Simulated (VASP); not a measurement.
# CaMg: single point with PBEsol

Crystal: CaMg.

```xyz
2
Lattice="3.9289 0.0000 0.0000 0.0000 3.9289 0.0000 0.0000 0.0000 3.9208" Properties=species:S:1:pos:R:3 pbc="T T T"
Ca    0.0000    0.0000    1.9604
Mg    1.9644    1.9644    0.0000
```

- Program: VASP 6.6.1
- Task: single point
- Functional: PBEsol
- Potentials or basis: VASP PAW PBE potentials, release 64 (Ca_sv, Mg)
- Cutoff: 520 eV
- k mesh: 12 × 12 × 12
- Occupations: methfessel-paxton, width 0.02 eV
- Spin: no spin polarisation
- Dipole correction: no
- Further INCAR settings: ALGO = Normal; EDIFF = 1e-06; NBANDS = 13

| Property | Result |
| --- | --- |
| Pressure | 0.0 GPa |
| Band gap on the k mesh | zero (bands 6 and 7 overlap by 1.32 eV) |

Levels at points of the mesh, in eV from the Fermi level:
| k point | band 4 | band 5 | band 6 | band 7 | band 8 | band 9 |
| --- | --- | --- | --- | --- | --- | --- |
| (0.00, 0.00, 0.00) | -22.29 | -5.19 | 1.01 | 1.02 | 3.91 | 3.92 |
| (0.50, 0.00, 0.00) | -22.29 | -2.93 | -2.46 | 1.79 | 2.34 | 2.36 |
| (0.50, 0.50, 0.00) | -22.28 | -1.86 | -0.29 | -0.29 | 0.33 | 2.92 |
| (0.00, 0.00, 0.50) | -22.29 | -2.92 | -2.45 | 1.80 | 2.34 | 2.34 |
| (0.50, 0.00, 0.50) | -22.28 | -1.85 | -0.28 | -0.28 | 0.34 | 2.91 |
| (0.50, 0.50, 0.50) | -22.35 | -0.31 | -0.31 | -0.31 | 1.55 | 2.79 |

It took 2.5 min on 1 thread of Oxide Virtual Turin-like Processor (shared host), peak memory 0.27 GiB.

Caveat: the PAW data sets were made with another functional, which shifts forces and pressure a little.
